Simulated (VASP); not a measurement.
Input of a VASP 6.6.1 run:

POSCAR

```
ZrCu
1.0
    3.2526640000      0.0000000000      0.0000000000
    0.0000000000      3.2526640000      0.0000000000
    0.0000000000      0.0000000000      3.2526640000
Zr Cu
1 1
Direct
    0.5000000000      0.5000000000      0.5000000000
    0.0000000000      0.0000000000      0.0000000000
```

Contents of INCAR.step1:

```
  PREC = Accurate
  ENCUT = 600
  ISMEAR = 1
  SIGMA = 0.05
  LREAL = False
  LASPH = True
  NELM = 100
  GGA = PE
  ALGO = Normal
  EDIFF = 1E-4
  LWAVE = True
  LCHARG = False
```

File INCAR.step2:

```
  PREC = Accurate
  ENCUT = 600
  EDIFF = 1E-6
  ISMEAR = 1
  SIGMA = 0.05
  LREAL = False
  LASPH = True
  NELM = 100
  ALGO = Normal
  ISIF = 3
  LWAVE = False
  LCHARG = False
  METAGGA = R2SCAN
  LMIXTAU = True
  IBRION = 2
  NSW = 50
  EDIFFG = -0.005
  PSTRESS = 100.0
  ISTART = 1
```

Contents of KPOINTS:

```
Automatic mesh
0
Gamma
  7 7 7
```

Potentials or basis: VASP PAW PBE potentials, release 64 (Zr_sv, Cu).

The run is started by

```bash
$ cat potpaw_PBE.64/Zr_sv/POTCAR potpaw_PBE.64/Cu/POTCAR > POTCAR
$ cp INCAR.step1 INCAR
$ mpirun -np 1 vasp_std > vasp.out
$ cp INCAR.step2 INCAR
$ mpirun -np 1 vasp_std > vasp.out
```

Problem. Estimate the relaxed cell.

Solution. a = 3.185 Å, b = 3.185 Å, c = 3.185 Å, α = 90.00°, β = 90.00°, γ = 90.00°.

Problem. What does it give for the relaxed volume?

Solution. 16.16 Å³/atom.

Problem. Predict the space group after relaxing (to 0.1 Å).

Solution. Pm-3m (No. 221).

Problem. What does it give for the band gap on the k mesh?

Solution. Zero (an odd number of electrons rules out a gap without spin polarisation).

Final structure:
```xyz
2
Lattice="3.1854 0.0000 0.0000 0.0000 3.1854 0.0000 0.0000 0.0000 3.1854" Properties=species:S:1:pos:R:3 pbc="T T T"
Zr    1.5927    1.5927    1.5927
Cu    0.0000    0.0000    0.0000
```

Caveat: the cell is relaxed towards a set pressure, so the run minimises the enthalpy, not the energy; the PAW data sets were made with another functional, which shifts forces and pressure a little.

Timing: the r2SCAN cell relaxation behind this (2 atoms in its input) took 87 s (wall time) on one MPI rank of Intel Xeon 6975P-C (Granite Rapids). The host was shared with other jobs.
